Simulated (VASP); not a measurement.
# YSn3 (P4/mmm) in VASP: single point with PBEsol

Aim: the single point of YSn3 with PBEsol.

Everything below comes from runs of VASP 6.6.1. Logs are shortened: lines on timing, memory, paths and dates and some standing lists are left out, and cuts for length are marked.

### Step 1. The cell of the first run

The structure is tetragonal, space group P4/mmm (No. 123). Conventional cell: a = 4.787 Å, b = 4.787 Å, c = 4.444 Å, α = 90.00°, β = 90.00°, γ = 90.00°. Within 4.5 Å of Y (site symmetry 4/mmm) lie 12 Sn at 3.27 to 3.38 Å and 2 Y at 4.44 Å. Within 4.5 Å of Sn (site symmetry mmm) lie 4 Y at 3.27 Å and 10 Sn at 3.27 to 4.44 Å. Within 4.5 Å of Sn (site symmetry 4/mmm) lie 10 Sn at 3.27 to 4.44 Å and 4 Y at 3.38 Å.

### Step 2. Single point, PBEsol (biaxial strain in the a-b plane: +3.0 %, then relaxed in part)

Input file INCAR:

```
PREC = Accurate
ENCUT = 520
EDIFF = 1E-6
ISMEAR = 0
SIGMA = 0.1
LREAL = False
LASPH = True
NELM = 80
ALGO = Fast
ISIF = 2
LWAVE = False
LCHARG = False
GGA = PS
NBANDS = 34
```

Input file KPOINTS:

```
regular mesh
0
Gamma
  12 12 12
```

Input file POSCAR:

```
YSn3
1.0
    4.7865480513      0.0000000000      0.0000000000
    0.0000000000      4.7865480513      0.0000000000
    0.0000000000      0.0000000000      4.4435375290
Y Sn
1 3
Direct
    0.0000000000      0.0000000000      0.0000000000
    0.0000000000      0.5000000000      0.5000000000
    0.5000000000      0.0000000000      0.5000000000
    0.5000000000      0.5000000000      0.0000000000
```

Potentials or basis: VASP PAW PBE potentials, release 64 (Y_sv, Sn_d).

On the command line:

```bash
$ cat potpaw_PBE.64/Y_sv/POTCAR potpaw_PBE.64/Sn_d/POTCAR > POTCAR
$ mpirun -np 1 vasp_std > vasp.out
```

OUTCAR:

```text
PREC = Accurate
   ENCUT = 520
   EDIFF = 1E-6
   ISMEAR = 0
   LREAL = False
   LASPH = True
   NELM = 80
   ISIF = 2
   GGA = PS

 ion  position               nearest neighbor table
   1  0.000  0.000  0.000-   2 3.27   3 3.27   2 3.27   3 3.27   2 3.27   2 3.27   3 3.27   3 3.27
                             4 3.38   4 3.38   4 3.38   4 3.38
   2  0.000  0.500  0.500-   1 3.27   4 3.27   1 3.27   4 3.27   1 3.27   1 3.27   4 3.27   4 3.27
                             3 3.38   3 3.38   3 3.38   3 3.38
   3  0.500  0.000  0.500-   1 3.27   4 3.27   1 3.27   4 3.27   4 3.27   4 3.27   1 3.27   1 3.27
                             2 3.38   2 3.38   2 3.38   2 3.38
   4  0.500  0.500  0.000-   2 3.27   3 3.27   2 3.27   3 3.27   3 3.27   3 3.27   2 3.27   2 3.27
                             1 3.38   1 3.38   1 3.38   1 3.38

  LATTYP: Found a simple tetragonal cell.
 ALAT       =     4.7865480513
 C/A-ratio  =     0.9283386443

  Lattice vectors:

 A1 = (   4.7865480513,   0.0000000000,   0.0000000000)
 A2 = (   0.0000000000,   4.7865480513,   0.0000000000)
 A3 = (   0.0000000000,   0.0000000000,   4.4435375290)

Analysis of symmetry for initial positions (statically):
=====================================================================
 Subroutine PRICEL returns:
 Original cell was already a primitive cell.

 Routine SETGRP: Setting up the symmetry group for a
 simple tetragonal supercell.

 Subroutine GETGRP returns: Found 16 space group operations
 (whereof 16 operations were pure point group operations)
 out of a pool of 16 trial point group operations.

The static configuration has the point symmetry D_4h.

Analysis of symmetry for dynamics (positions and initial velocities):
=====================================================================
 Subroutine PRICEL returns:
 Original cell was already a primitive cell.

 Routine SETGRP: Setting up the symmetry group for a
 simple tetragonal supercell.

 Subroutine GETGRP returns: Found 16 space group operations
 (whereof 16 operations were pure point group operations)
 out of a pool of 16 trial point group operations.

The dynamic configuration has the point symmetry D_4h.

 Subroutine INISYM returns: Found 16 space group operations
 (whereof 16 operations are pure point group operations),
 and found     1 'primitive' translations

----------------------------------------------------------------------------------------

                                     Primitive cell

  volume of cell :     101.8061

  direct lattice vectors                    reciprocal lattice vectors
     4.786548051  0.000000000  0.000000000     0.208918826  0.000000000  0.000000000
     0.000000000  4.786548051  0.000000000     0.000000000  0.208918826  0.000000000
     0.000000000  0.000000000  4.443537529     0.000000000  0.000000000  0.225045922

  length of vectors
     4.786548051  4.786548051  4.443537529     0.208918826  0.208918826  0.225045922

  position of ions in fractional coordinates (direct lattice)
     0.000000000  0.000000000  0.000000000
     0.000000000  0.500000000  0.500000000
     0.500000000  0.000000000  0.500000000
     0.500000000  0.500000000  0.000000000

  ion indices of the primitive-cell ions
   primitive index   ion index
                 1           1
                 2           2
                 3           3
                 4           4

----------------------------------------------------------------------------------------

 KPOINTS: regular mesh

Automatic generation of k-mesh.
 Grid dimensions read from file:
 generate k-points for:   12   12   12

 Generating k-lattice:

  Cartesian coordinates                     Fractional coordinates (reciprocal lattice)
     0.017409902  0.000000000  0.000000000     0.083333333  0.000000000  0.000000000
     0.000000000  0.017409902  0.000000000     0.000000000  0.083333333  0.000000000
     0.000000000  0.000000000  0.018753827     0.000000000  0.000000000  0.083333333

  Length of vectors
     0.017409902  0.017409902  0.018753827

  Shift w.r.t. Gamma in fractional coordinates (k-lattice)
     0.000000000  0.000000000  0.000000000

 Subroutine IBZKPT returns following result:
 ===========================================

 Found    196 irreducible k-points:

 Following reciprocal coordinates:
            Coordinates               Weight
  0.000000  0.000000  0.000000      1.000000
  0.083333  0.000000  0.000000      4.000000
  0.166667  0.000000  0.000000      4.000000
  0.250000  0.000000  0.000000      4.000000
  0.333333  0.000000  0.000000      4.000000
  0.416667  0.000000  0.000000      4.000000
[... 16 lines left out ...]
  0.333333  0.333333  0.000000      4.000000
  0.416667  0.333333  0.000000      8.000000
 [... further k-points ...]
   k-points           NKPTS =    196   k-points in BZ     NKDIM =    196   number of bands    NBANDS=     34
   number of dos      NEDOS =    301   number of ions     NIONS =      4
   total plane-waves  NPLWV =  46656
   dimension x,y,z NGX =    36 NGY =   36 NGZ =   36
   dimension x,y,z NGXF=    72 NGYF=   72 NGZF=   72
   ions per type =               1   3
   NGX,Y,Z   is equivalent  to a cutoff of  12.50, 12.50, 13.47 a.u.
   NGXF,Y,Z  is equivalent  to a cutoff of  25.01, 25.01, 26.94 a.u.
 SYSTEM =  unknown system
   PREC   = accura    normal or accurate (medium, high low for compatibility)
   ISTART =      0    job   : 0-new  1-cont  2-samecut
   ICHARG =      2    charge: 1-file 2-atom 10-const
   ISPIN  =      1    spin polarized calculation?
   LNONCOLLINEAR =      F non collinear calculations
   LSORBIT =      F    spin-orbit coupling
   LASPH  =      T    aspherical Exc in radial PAW
   ENCUT  =  520.0 eV  38.22 Ry    6.18 a.u.   8.90  8.90  8.26*2*pi/ulx,y,z
   NELM   =     80;   NELMIN=  2; NELMDL= -5     # of ELM steps
   EDIFF  = 0.1E-05   stopping-criterion for ELM
   LREAL  =      F    real-space projection
   EDIFFG = 0.1E-04   stopping-criterion for IOM
   NSW    =      0    number of steps for IOM
   IBRION =     -1    ionic relax: 0-MD 1-quasi-New 2-CG
   NFREE  =      0    steps in history (QN), initial steepest desc. (CG)
   ISIF   =      2    stress and relaxation
   ISYM   =      2    0-nonsym 1-usesym 2-fastsym
   POTIM  = 0.5000    time-step for ionic-motion
   TEBEG  =    0.0;   TEEND  =   0.0 temperature during run
   PSTRESS=    0.0 pullay stress
   NELECT =      53.0000    total number of electrons
   NUPDOWN=      -1.0000    fix difference up-down
   EMIN   =  10.00;   EMAX   =-10.00  energy-range for DOS
   EFERMI =   0.00;   METHOD = LEGACY
   ISMEAR =     0;   SIGMA  =   0.10  broadening in eV -4-tet -1-fermi 0-gaus
   EFERMI_NEDOS =   21; number of points for ismear=-14 and -15
   IALGO  =     68    algorithm
   IMIX   =      4    mixing-type and parameters
     AMIX     =   0.40;   BMIX     =  1.00
     AMIX_MAG =   1.60;   BMIX_MAG =  1.00
  volume/ion in A,a.u.               =      25.45       171.76
  Fermi-wavevector in a.u.,A,eV,Ry     =   1.316969  2.488711 23.598045  1.734407
  Thomas-Fermi vector in A             =   2.447043
   LORBIT       =      0    0 simple, 1 ext, 2 COOP (PROOUT), +10 PAW based schemes
   GGA     = PS    functional components
   LHFCALC =     F    Hartree Fock is set to
   AEXX    =    0.0000 exact exchange contribution
   IVDW    =     0    specifies the selected vdW correction
   LEPSILON=     F    determine dielectric tensor
   LRPA    =     F    only Hartree local field effects (RPA)
 non-spin polarized calculation
 RMM-DIIS sequential band-by-band and
 Gauss-broadening in eV      SIGMA  =   0.10
  energy-cutoff  :      520.00
  volume of cell :      101.81
 maximum number of plane-waves:      2768
 NGX is ok and might be reduce to    36
   NGX = 17   NGY = 17   NGZ = 17

 number of electron      53.0000024 magnetization

 Free energy of the ion-electron system (eV)
  ---------------------------------------------------
  ext. energy  EPLUGINS =         0.00000000
  ---------------------------------------------------
  free energy    TOTEN  =       -21.57672836 eV

  energy without entropy =      -21.56665641  energy(sigma->0) =      -21.57169238

 E-fermi :   7.9197     XC(G=0): -10.7541

 val. band max:        7.9178352866   @ k =   0.2500   0.1667   0.2500
 cond. band min:       7.9218799836   @ k =   0.4167   0.0000   0.5000
 fundamental gap:      0.0040446970
 Fermi energy:         7.9197151273

 k-point     1 :       0.0000    0.0000    0.0000
  band No.  band energies     occupation
      1     -35.2348      2.00000
      2     -15.2793      2.00000
      3     -15.2793      2.00000
      4     -15.2466      2.00000
      5     -13.6395      2.00000
      6     -13.6395      2.00000
[... 26 lines left out ...]
     33       9.9273      0.00000
     34      10.2421      0.00000

 k-point     2 :       0.0833    0.0000    0.0000
  band No.  band energies     occupation
      1     -35.2347      2.00000
      2     -15.2819      2.00000
      3     -15.2801      2.00000
      4     -15.2478      2.00000
      5     -13.6391      2.00000
      6     -13.6345      2.00000
[... 26 lines left out ...]
     33      10.3363      0.00000
     34      10.7268      0.00000

 k-point     3 :       0.1667    0.0000    0.0000
  band No.  band energies     occupation
      1     -35.2346      2.00000
      2     -15.2892      2.00000
      3     -15.2822      2.00000
      4     -15.2512      2.00000
      5     -13.6378      2.00000
      6     -13.6196      2.00000
[... 26 lines left out ...]
     33      11.1594      0.00000
     34      11.6940      0.00000
[... 704 lines left out ...]
 k-point    23 :       0.3333    0.3333    0.0000
  band No.  band energies     occupation
      1     -35.2340      2.00000
      2     -15.3099      2.00000
      3     -15.3033      2.00000
      4     -15.2735      2.00000
      5     -13.5713      2.00000
      6     -13.5567      2.00000
[... 26 lines left out ...]
     33      11.7194      0.00000
     34      11.9154      0.00000

 k-point    24 :       0.4167    0.3333    0.0000
  band No.  band energies     occupation
      1     -35.2339      2.00000
      2     -15.3118      2.00000
      3     -15.3055      2.00000
      4     -15.2766      2.00000
      5     -13.5649      2.00000
      6     -13.5449      2.00000
[... 26 lines left out ...]
     33      11.6979      0.00000
     34      11.7713      0.00000

 [... further k-points ...]

------------------------ aborting loop because EDIFF is reached ----------------------------------------

  FORCE on cell =-STRESS in cart. coord.  units (eV):
  Direction    XX          YY          ZZ          XY          YZ          ZX
  --------------------------------------------------------------------------------------
  -------------------------------------------------------------------------------------
  Total       -0.8608607     -0.8608607     -0.0467403      0.0000000      0.0000000     -0.0000000
  in kB      -13.5478304    -13.5478304     -0.7355777      0.0000000      0.0000000     -0.0000000
  external PRESSURE =      -9.2770795 kB  Pullay stress =       0.0000000 kB

 VOLUME and BASIS-vectors are now :
 -----------------------------------------------------------------------------
  energy-cutoff  :      520.00
  volume of cell :      101.81
      direct lattice vectors                 reciprocal lattice vectors
     4.786548051  0.000000000  0.000000000     0.208918826  0.000000000  0.000000000
     0.000000000  4.786548051  0.000000000     0.000000000  0.208918826  0.000000000
     0.000000000  0.000000000  4.443537529     0.000000000  0.000000000  0.225045922

 POSITION                                       TOTAL-FORCE (eV/Angst)
 -----------------------------------------------------------------------------------
      0.00000      0.00000      0.00000         0.000000      0.000000      0.000000
      0.00000      2.39327      2.22177         0.000000      0.000000      0.000000
      2.39327      0.00000      2.22177         0.000000      0.000000      0.000000
      2.39327      2.39327      0.00000         0.000000      0.000000      0.000000
 -----------------------------------------------------------------------------------
    total drift:                                0.000000      0.000000      0.000000

  FREE ENERGIE OF THE ION-ELECTRON SYSTEM (eV)
  ---------------------------------------------------
  free  energy   TOTEN  =       -21.5767283580 eV

  energy  without entropy=      -21.5666564119  energy(sigma->0) =      -21.57169238
```

Run time: 9.3 min. Hardware: 1 thread of Intel Xeon 6975P-C (Granite Rapids), shared host; peak memory 0.67 GiB.

Results:

```
Free energy            : -21.5767 eV
Pressure               : -0.9 GPa
Band gap on the k mesh : zero (an odd number of electrons rules out a gap without spin polarisation)
```

Levels at points of the mesh, in eV from the Fermi level:
| k point | band 22 | band 23 | band 24 | band 25 | band 26 | band 27 | band 28 | band 29 | band 30 | band 31 |
| --- | --- | --- | --- | --- | --- | --- | --- | --- | --- | --- |
| (0.00, 0.00, 0.00) | -4.91 | -3.36 | -3.36 | -2.64 | 1.10 | 1.19 | 1.37 | 1.37 | 1.70 | 1.76 |
| (0.50, 0.00, 0.00) | -4.45 | -3.05 | -2.41 | -2.03 | -0.57 | -0.08 | 0.05 | 0.75 | 1.48 | 2.45 |
| (0.50, 0.50, 0.00) | -7.79 | -4.84 | -1.30 | -1.30 | -0.08 | 0.22 | 1.02 | 1.02 | 1.36 | 1.36 |
| (0.00, 0.00, 0.50) | -4.79 | -2.90 | -2.90 | -2.27 | -0.49 | -0.49 | 0.03 | 0.48 | 1.31 | 2.25 |
| (0.50, 0.00, 0.50) | -7.50 | -4.87 | -1.82 | -1.58 | -1.17 | -0.26 | 0.28 | 0.36 | 1.48 | 2.30 |
| (0.50, 0.50, 0.50) | -7.24 | -5.11 | -3.83 | -3.83 | -3.51 | 0.63 | 2.17 | 2.67 | 2.95 | 3.27 |

Caveat: the cell differs from its parent crystal (biaxial strain in the a-b plane: +3.0 %, then relaxed in part); the PAW data sets were made with another functional, which shifts forces and pressure a little; spin-orbit coupling is left out, which moves the levels of the heavy elements.
